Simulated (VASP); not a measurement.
# Sn2Ir (Fm-3m) in VASP: further runs

Runs on Sn2Ir. Level: r2SCAN. Tasks: relaxation of the atoms, single point.

Everything below comes from runs of VASP 6.6.1. Logs are shortened: lines on timing, memory, paths and dates and some standing lists are left out, and cuts for length are marked.

**1. The cell of the first run**

The structure is cubic, space group Fm-3m (No. 225). Conventional cell: a = 6.493 Å, b = 6.493 Å, c = 6.493 Å, α = 90.00°, β = 90.00°, γ = 90.00°. Within 3.7 Å of Sn (site symmetry -43m) lie 4 Ir at 2.81 Å and 6 Sn at 3.25 Å. Within 3.7 Å of Ir (site symmetry m-3m) lie 8 Sn at 2.81 Å.

**2. Relaxation of the atoms, r2SCAN**

POSCAR

```
Sn2Ir
1.0
    0.0000000000      3.2463381400      3.2463381400
    3.2463381400      0.0000000000      3.2463381400
    3.2463381400      3.2463381400      0.0000000000
Sn Ir
2 1
Direct
    0.2500000000      0.2500000000      0.2500000000
    0.7500000000      0.7500000000      0.7500000000
    0.0000000000      0.0000000000      0.0000000000
```

INCAR.step1

```
SYSTEM = Sn2Ir
PREC = Accurate
ENCUT = 520
ISMEAR = -1
SIGMA = 0.1
LREAL = .False.
LASPH = .True.
NELM = 80
GGA = PE
ALGO = Normal
EDIFF = 1E-4
LWAVE = .True.
LCHARG = .False.
```

INCAR.step2

```
SYSTEM = Sn2Ir
PREC = Accurate
ENCUT = 520
EDIFF = 1E-6
ISMEAR = -1
SIGMA = 0.1
LREAL = .False.
LASPH = .True.
NELM = 80
ALGO = Normal
ISIF = 2
LWAVE = .False.
LCHARG = .False.
METAGGA = R2SCAN
LMIXTAU = .True.
IBRION = 2
NSW = 50
EDIFFG = -0.01
ISTART = 1
```

KPOINTS

```
regular mesh
0
Gamma
  9 9 9
  0 0 0
```

Potentials or basis: VASP PAW PBE potentials, release 64 (Sn_d, Ir).

Started as:

```bash
cat potpaw_PBE.64/Sn_d/POTCAR potpaw_PBE.64/Ir/POTCAR > POTCAR
cp INCAR.step1 INCAR
mpirun -np 1 vasp_std > vasp.out
cp INCAR.step2 INCAR
mpirun -np 1 vasp_std > vasp.out
```

OUTCAR:

```text
SYSTEM = Sn2Ir
   PREC = Accurate
   ENCUT = 520
   EDIFF = 1E-6
   ISMEAR = -1
   LREAL = .False.
   LASPH = .True.
   NELM = 80
   ISIF = 2
   METAGGA = R2SCAN
   IBRION = 2
   NSW = 50
   EDIFFG = -0.01
   ISTART = 1

 ion  position               nearest neighbor table
   1  0.250  0.250  0.250-   3 2.81   3 2.81   3 2.81   3 2.81   2 3.25   2 3.25   2 3.25   2 3.25
                             2 3.25   2 3.25
   2  0.750  0.750  0.750-   3 2.81   3 2.81   3 2.81   3 2.81   1 3.25   1 3.25   1 3.25   1 3.25
                             1 3.25   1 3.25
   3  0.000  0.000  0.000-   2 2.81   2 2.81   2 2.81   1 2.81   2 2.81   1 2.81   1 2.81   1 2.81

  LATTYP: Found a face centered cubic cell.
 ALAT       =     6.4926762800

  Lattice vectors:

 A1 = (   0.0000000000,   3.2463381400,   3.2463381400)
 A2 = (   3.2463381400,   0.0000000000,   3.2463381400)
 A3 = (   3.2463381400,   3.2463381400,   0.0000000000)

Analysis of symmetry for initial positions (statically):
=====================================================================
 Subroutine PRICEL returns:
 Original cell was already a primitive cell.

 Routine SETGRP: Setting up the symmetry group for a
 face centered cubic supercell.

 Subroutine GETGRP returns: Found 48 space group operations
 (whereof 48 operations were pure point group operations)
 out of a pool of 48 trial point group operations.

The static configuration has the point symmetry O_h .

Analysis of symmetry for dynamics (positions and initial velocities):
=====================================================================
 Subroutine PRICEL returns:
 Original cell was already a primitive cell.

 Routine SETGRP: Setting up the symmetry group for a
 face centered cubic supercell.

 Subroutine GETGRP returns: Found 48 space group operations
 (whereof 48 operations were pure point group operations)
 out of a pool of 48 trial point group operations.

The dynamic configuration has the point symmetry O_h .

 Subroutine INISYM returns: Found 48 space group operations
 (whereof 48 operations are pure point group operations),
 and found     1 'primitive' translations

----------------------------------------------------------------------------------------

                                     Primitive cell

  volume of cell :      68.4244

  direct lattice vectors                    reciprocal lattice vectors
     0.000000000  3.246338140  3.246338140    -0.154019692  0.154019692  0.154019692
     3.246338140  0.000000000  3.246338140     0.154019692 -0.154019692  0.154019692
[... 88 lines left out ...]
   LREAL  =      F    real-space projection
   EDIFFG = -.1E-01   stopping-criterion for IOM
   NSW    =     50    number of steps for IOM
   IBRION =      2    ionic relax: 0-MD 1-quasi-New 2-CG
   NFREE  =      1    steps in history (QN), initial steepest desc. (CG)
   ISIF   =      2    stress and relaxation
   ISYM   =      2    0-nonsym 1-usesym 2-fastsym
   POTIM  = 0.5000    time-step for ionic-motion
   TEBEG  =    0.0;   TEEND  =   0.0 temperature during run
   PSTRESS=    0.0 pullay stress
   NELECT =      37.0000    total number of electrons
   NUPDOWN=      -1.0000    fix difference up-down
   EMIN   =  10.00;   EMAX   =-10.00  energy-range for DOS
   EFERMI =   0.00;   METHOD = LEGACY
   ISMEAR =    -1;   SIGMA  =   0.10  broadening in eV -4-tet -1-fermi 0-gaus
   EFERMI_NEDOS =   21; number of points for ismear=-14 and -15
   IALGO  =     38    algorithm
   IMIX   =      4    mixing-type and parameters
     AMIX     =   0.40;   BMIX     =  1.00
     AMIX_MAG =   1.60;   BMIX_MAG =  1.00
  volume/ion in A,a.u.               =      22.81       153.92
  Fermi-wavevector in a.u.,A,eV,Ry     =   1.333741  2.520406 24.202945  1.778866
  Thomas-Fermi vector in A             =   2.462576
   LORBIT       =      0    0 simple, 1 ext, 2 COOP (PROOUT), +10 PAW based schemes
   METAGGA = R2SCAN    functional components
   LHFCALC =     F    Hartree Fock is set to
   AEXX    =    0.0000 exact exchange contribution
   IVDW    =     0    specifies the selected vdW correction
   LEPSILON=     F    determine dielectric tensor
   LRPA    =     F    only Hartree local field effects (RPA)
 conjugate gradient relaxation of ions
 non-spin polarized calculation
  energy-cutoff  :      520.00
  volume of cell :       68.42
 maximum number of plane-waves:      1863
 NGX is ok and might be reduce to    36
   NGX = 17   NGY = 17   NGZ = 17

 number of electron      37.0000001 magnetization

 Free energy of the ion-electron system (eV)
  ---------------------------------------------------
  ext. energy  EPLUGINS =         0.00000000
  ---------------------------------------------------
  free energy    TOTEN  =      -102.73911458 eV

  energy without entropy =     -102.69780244  energy(sigma->0) =     -102.71845851

 E-fermi :   7.9394     XC(G=0): -11.9461

 val. band max:        7.8354412457   @ k =  -0.4444   0.1111   0.0000
 cond. band min:       7.9828985058   @ k =  -0.3333   0.2222   0.0000
 fundamental gap:      0.1474572601
 Fermi energy:         7.9393511894

 k-point     1 :       0.0000    0.0000    0.0000
  band No.  band energies     occupation
      1     -14.1916      2.00000
      2     -14.1916      2.00000
      3     -14.0937      2.00000
      4     -14.0937      2.00000
      5     -14.0937      2.00000
      6     -13.9559      2.00000
[... 589 lines left out ...]
     21      11.4377      0.00000
     22      15.8736      0.00000

 [... further k-points ...]

------------------------ aborting loop because EDIFF is reached ----------------------------------------

  FORCE on cell =-STRESS in cart. coord.  units (eV):
  Direction    XX          YY          ZZ          XY          YZ          ZX
  --------------------------------------------------------------------------------------
  -------------------------------------------------------------------------------------
  Total       -2.6705677     -2.6705677     -2.6705677      0.0000000      0.0000000     -0.0000000
  in kB      -62.5320851    -62.5320851    -62.5320851      0.0000000      0.0000000     -0.0000000
  external PRESSURE =     -62.5320851 kB  Pullay stress =       0.0000000 kB

 VOLUME and BASIS-vectors are now :
 -----------------------------------------------------------------------------
  energy-cutoff  :      520.00
  volume of cell :       68.42
      direct lattice vectors                 reciprocal lattice vectors
     0.000000000  3.246338140  3.246338140    -0.154019692  0.154019692  0.154019692
     3.246338140  0.000000000  3.246338140     0.154019692 -0.154019692  0.154019692
     3.246338140  3.246338140  0.000000000     0.154019692  0.154019692 -0.154019692

 POSITION                                       TOTAL-FORCE (eV/Angst)
 -----------------------------------------------------------------------------------
      1.62317      1.62317      1.62317        -0.000000     -0.000000     -0.000000
      4.86951      4.86951      4.86951         0.000000      0.000000      0.000000
      0.00000      0.00000      0.00000        -0.000000     -0.000000     -0.000000
 -----------------------------------------------------------------------------------
    total drift:                                0.000000      0.000000      0.000000

  FREE ENERGIE OF THE ION-ELECTRON SYSTEM (eV)
  ---------------------------------------------------
  free  energy   TOTEN  =      -102.7391145823 eV

  energy  without entropy=     -102.6978024424  energy(sigma->0) =     -102.71845851

 reached required accuracy - stopping structural energy minimisation
```

OUTCAR.step1:

```text
SYSTEM = Sn2Ir
   PREC = Accurate
   ENCUT = 520
   ISMEAR = -1
   LREAL = .False.
   LASPH = .True.
[... 826 lines left out ...]
      1.62317      1.62317      1.62317         0.000000      0.000000      0.000000
      4.86951      4.86951      4.86951        -0.000000     -0.000000     -0.000000
      0.00000      0.00000      0.00000        -0.000000     -0.000000     -0.000000
 -----------------------------------------------------------------------------------
    total drift:                                0.000000      0.000000      0.000000

  FREE ENERGIE OF THE ION-ELECTRON SYSTEM (eV)
  ---------------------------------------------------
  free  energy   TOTEN  =       -17.3896528922 eV

  energy  without entropy=      -17.3447601097  energy(sigma->0) =      -17.36720650
```

Wall time 6.1 min (1 thread of Intel Xeon 8259CL, shared host); peak memory 0.25 GiB.

What came out:

```
Free energy             : -102.7391 eV
Pressure after relaxing : -6.3 GPa
Band gap on the k mesh  : zero (an odd number of electrons rules out a gap without spin polarisation)
```

Final structure:
```xyz
3
Lattice="0.0000 3.2463 3.2463 3.2463 0.0000 3.2463 3.2463 3.2463 0.0000" Properties=species:S:1:pos:R:3 pbc="T T T"
Sn    1.6232    1.6232    1.6232
Sn    4.8695    4.8695    4.8695
Ir    0.0000    0.0000    0.0000
```

Caveat: the relaxation stopped at its first step, so nothing moved; the PAW data sets were made with another functional, which shifts forces and pressure a little; spin-orbit coupling is left out, which moves the levels of the heavy elements.

**3. Single point, r2SCAN**

This run uses another cell than the first one, of 20.23 Å³/atom.

POSCAR

```
Sn2Ir
1.0
    0.0000000000      3.1188973700      3.1188973700
    3.1188973700      0.0000000000      3.1188973700
    3.1188973700      3.1188973700      0.0000000000
Sn Ir
2 1
Direct
    0.2500000000      0.2500000000      0.2500000000
    0.7500000000      0.7500000000      0.7500000000
    0.0000000000      0.0000000000      0.0000000000
```

INCAR.step1

```
SYSTEM = Sn2Ir
ALGO = Normal ; EDIFF = 1E-4
ENCUT = 520 ; GGA = PE
ISMEAR = -1 ; LASPH = .TRUE.
LCHARG = .FALSE. ; LREAL = .FALSE.
LWAVE = .TRUE. ; NBANDS = 26
NELM = 80 ; PREC = Accurate
SIGMA = 0.1
```

INCAR.step2

```
SYSTEM = Sn2Ir
ALGO = Normal ; EDIFF = 1E-6
ENCUT = 520 ; ISIF = 2
ISMEAR = -1 ; ISTART = 1
LASPH = .TRUE. ; LCHARG = .FALSE.
LMIXTAU = .TRUE. ; LREAL = .FALSE.
LWAVE = .FALSE. ; METAGGA = R2SCAN
NBANDS = 26 ; NELM = 80
PREC = Accurate ; SIGMA = 0.1
```

KPOINTS

```
k-points
0
G
  9 9 9
  0 0 0
```

Potentials or basis: VASP PAW PBE potentials, release 64 (Sn_d, Ir).

Started as:

```bash
cat potpaw_PBE.64/Sn_d/POTCAR potpaw_PBE.64/Ir/POTCAR > POTCAR
cp INCAR.step1 INCAR
mpirun -np 1 vasp_std > vasp.out
cp INCAR.step2 INCAR
mpirun -np 1 vasp_std > vasp.out
```

OUTCAR:

```text
SYSTEM = Sn2Ir
   EDIFF = 1E-6
   ENCUT = 520
   ISIF = 2
   ISMEAR = -1
   ISTART = 1
   LASPH = .TRUE.
   LREAL = .FALSE.
   METAGGA = R2SCAN
   NELM = 80
   PREC = Accurate

 ion  position               nearest neighbor table
   1  0.250  0.250  0.250-   3 2.70   3 2.70   3 2.70   3 2.70   2 3.12   2 3.12   2 3.12   2 3.12
                             2 3.12   2 3.12
   2  0.750  0.750  0.750-   3 2.70   3 2.70   3 2.70   3 2.70   1 3.12   1 3.12   1 3.12   1 3.12
                             1 3.12   1 3.12
   3  0.000  0.000  0.000-   2 2.70   2 2.70   2 2.70   1 2.70   2 2.70   1 2.70   1 2.70   1 2.70

  LATTYP: Found a face centered cubic cell.
 ALAT       =     6.2377947400

  Lattice vectors:

 A1 = (   0.0000000000,   3.1188973700,   3.1188973700)
 A2 = (   3.1188973700,   0.0000000000,   3.1188973700)
 A3 = (   3.1188973700,   3.1188973700,   0.0000000000)

Analysis of symmetry for initial positions (statically):
=====================================================================
 Subroutine PRICEL returns:
 Original cell was already a primitive cell.

 Routine SETGRP: Setting up the symmetry group for a
 face centered cubic supercell.

 Subroutine GETGRP returns: Found 48 space group operations
 (whereof 48 operations were pure point group operations)
 out of a pool of 48 trial point group operations.

The static configuration has the point symmetry O_h .

Analysis of symmetry for dynamics (positions and initial velocities):
=====================================================================
 Subroutine PRICEL returns:
 Original cell was already a primitive cell.

 Routine SETGRP: Setting up the symmetry group for a
 face centered cubic supercell.

 Subroutine GETGRP returns: Found 48 space group operations
 (whereof 48 operations were pure point group operations)
 out of a pool of 48 trial point group operations.

[... 118 lines left out ...]
   EFERMI_NEDOS =   21; number of points for ismear=-14 and -15
   IALGO  =     38    algorithm
   IMIX   =      4    mixing-type and parameters
     AMIX     =   0.40;   BMIX     =  1.00
     AMIX_MAG =   1.60;   BMIX_MAG =  1.00
  volume/ion in A,a.u.               =      20.23       136.49
  Fermi-wavevector in a.u.,A,eV,Ry     =   1.388239  2.623392 26.221260  1.927208
  Thomas-Fermi vector in A             =   2.512384
   LORBIT       =      0    0 simple, 1 ext, 2 COOP (PROOUT), +10 PAW based schemes
   METAGGA = R2SCAN    functional components
   LHFCALC =     F    Hartree Fock is set to
   AEXX    =    0.0000 exact exchange contribution
   IVDW    =     0    specifies the selected vdW correction
   LEPSILON=     F    determine dielectric tensor
   LRPA    =     F    only Hartree local field effects (RPA)
 non-spin polarized calculation
  energy-cutoff  :      520.00
  volume of cell :       60.68
 maximum number of plane-waves:      1645
 NGX is ok and might be reduce to    36
   NGX = 17   NGY = 17   NGZ = 17

 number of electron      36.9999992 magnetization

 Free energy of the ion-electron system (eV)
  ---------------------------------------------------
  ext. energy  EPLUGINS =         0.00000000
  ---------------------------------------------------
  free energy    TOTEN  =      -102.69864162 eV

  energy without entropy =     -102.66568750  energy(sigma->0) =     -102.68216456

 E-fermi :   9.6209     XC(G=0): -12.6421

 val. band max:        9.6135080688   @ k =   0.4444   0.0000   0.0000
 cond. band min:       9.9330424765   @ k =   0.3333   0.1111   0.0000
 fundamental gap:      0.3195344076
 Fermi energy:         9.6208753754

 k-point     1 :       0.0000    0.0000    0.0000
  band No.  band energies     occupation
      1     -12.7289      2.00000
      2     -12.7289      2.00000
      3     -12.5855      2.00000
      4     -12.5855      2.00000
      5     -12.5855      2.00000
      6     -12.3843      2.00000
[... 685 lines left out ...]
     25      19.6481      0.00000
     26      21.1550      0.00000

 [... further k-points ...]

------------------------ aborting loop because EDIFF is reached ----------------------------------------

  FORCE on cell =-STRESS in cart. coord.  units (eV):
  Direction    XX          YY          ZZ          XY          YZ          ZX
  --------------------------------------------------------------------------------------
  -------------------------------------------------------------------------------------
  Total        3.6883606      3.6883606      3.6883606     -0.0000000      0.0000000     -0.0000000
  in kB       97.3891806     97.3891806     97.3891806     -0.0000000      0.0000000     -0.0000000
  external PRESSURE =      97.3891806 kB  Pullay stress =       0.0000000 kB

 VOLUME and BASIS-vectors are now :
 -----------------------------------------------------------------------------
  energy-cutoff  :      520.00
  volume of cell :       60.68
      direct lattice vectors                 reciprocal lattice vectors
     0.000000000  3.118897370  3.118897370    -0.160313066  0.160313066  0.160313066
     3.118897370  0.000000000  3.118897370     0.160313066 -0.160313066  0.160313066
     3.118897370  3.118897370  0.000000000     0.160313066  0.160313066 -0.160313066

 POSITION                                       TOTAL-FORCE (eV/Angst)
 -----------------------------------------------------------------------------------
      1.55945      1.55945      1.55945         0.000000      0.000000      0.000000
      4.67835      4.67835      4.67835        -0.000000     -0.000000     -0.000000
      0.00000      0.00000      0.00000        -0.000000     -0.000000     -0.000000
 -----------------------------------------------------------------------------------
    total drift:                                0.000000      0.000000      0.000000

  FREE ENERGIE OF THE ION-ELECTRON SYSTEM (eV)
  ---------------------------------------------------
  free  energy   TOTEN  =      -102.6986416211 eV

  energy  without entropy=     -102.6656874980  energy(sigma->0) =     -102.68216456
```

OSZICAR.step1:

```text
N       E                     dE             d eps       ncg     rms          rms(c)
DAV:   1     0.353501360733E+03    0.35350E+03   -0.18171E+04  1912   0.221E+03
DAV:   2     0.230443491970E+02   -0.33046E+03   -0.31888E+03  1828   0.523E+02
DAV:   3    -0.161966829254E+02   -0.39241E+02   -0.38662E+02  2132   0.166E+02
DAV:   4    -0.174887740023E+02   -0.12921E+01   -0.12893E+01  2076   0.333E+01
DAV:   5    -0.175240381421E+02   -0.35264E-01   -0.35261E-01  2398   0.525E+00    0.101E+01
DAV:   6    -0.172861202342E+02    0.23792E+00   -0.21436E-01  2138   0.555E+00    0.475E+00
DAV:   7    -0.171861850171E+02    0.99935E-01   -0.10362E-01  2308   0.374E+00    0.138E+00
DAV:   8    -0.171792533695E+02    0.69316E-02   -0.43852E-02  1918   0.202E+00    0.395E-01
DAV:   9    -0.171795464654E+02   -0.29310E-03   -0.46826E-03  2064   0.841E-01    0.795E-02
DAV:  10    -0.171797895870E+02   -0.24312E-03   -0.44873E-04  1702   0.247E-01    0.614E-02
DAV:  11    -0.171798402062E+02   -0.50619E-04   -0.73039E-05  1458   0.721E-02
   1 F= -.17179840E+02 E0= -.17162019E+02  d E =-.356429E-01
```

Run time: 1.8 min. Hardware: 1 thread of Intel Xeon 6975P-C (Granite Rapids), shared host; peak memory 0.24 GiB.

Results:

| Item | Value |
| --- | --- |
| Free energy | -102.6986 eV |
| Pressure | 9.7 GPa |
| Band gap on the k mesh | zero (an odd number of electrons rules out a gap without spin polarisation) |

Levels at points of the mesh, in eV from the Fermi level:
| k point | band 16 | band 17 | band 18 | band 19 | band 20 | band 21 | band 22 | band 23 |
| --- | --- | --- | --- | --- | --- | --- | --- | --- |
| (0.00, 0.00, 0.00) | -2.50 | -1.66 | 3.91 | 3.91 | 3.91 | 4.37 | 4.37 | 4.37 |

Caveat: the cell stands under pressure; the PAW data sets were made with another functional, which shifts forces and pressure a little; spin-orbit coupling is left out, which moves the levels of the heavy elements.
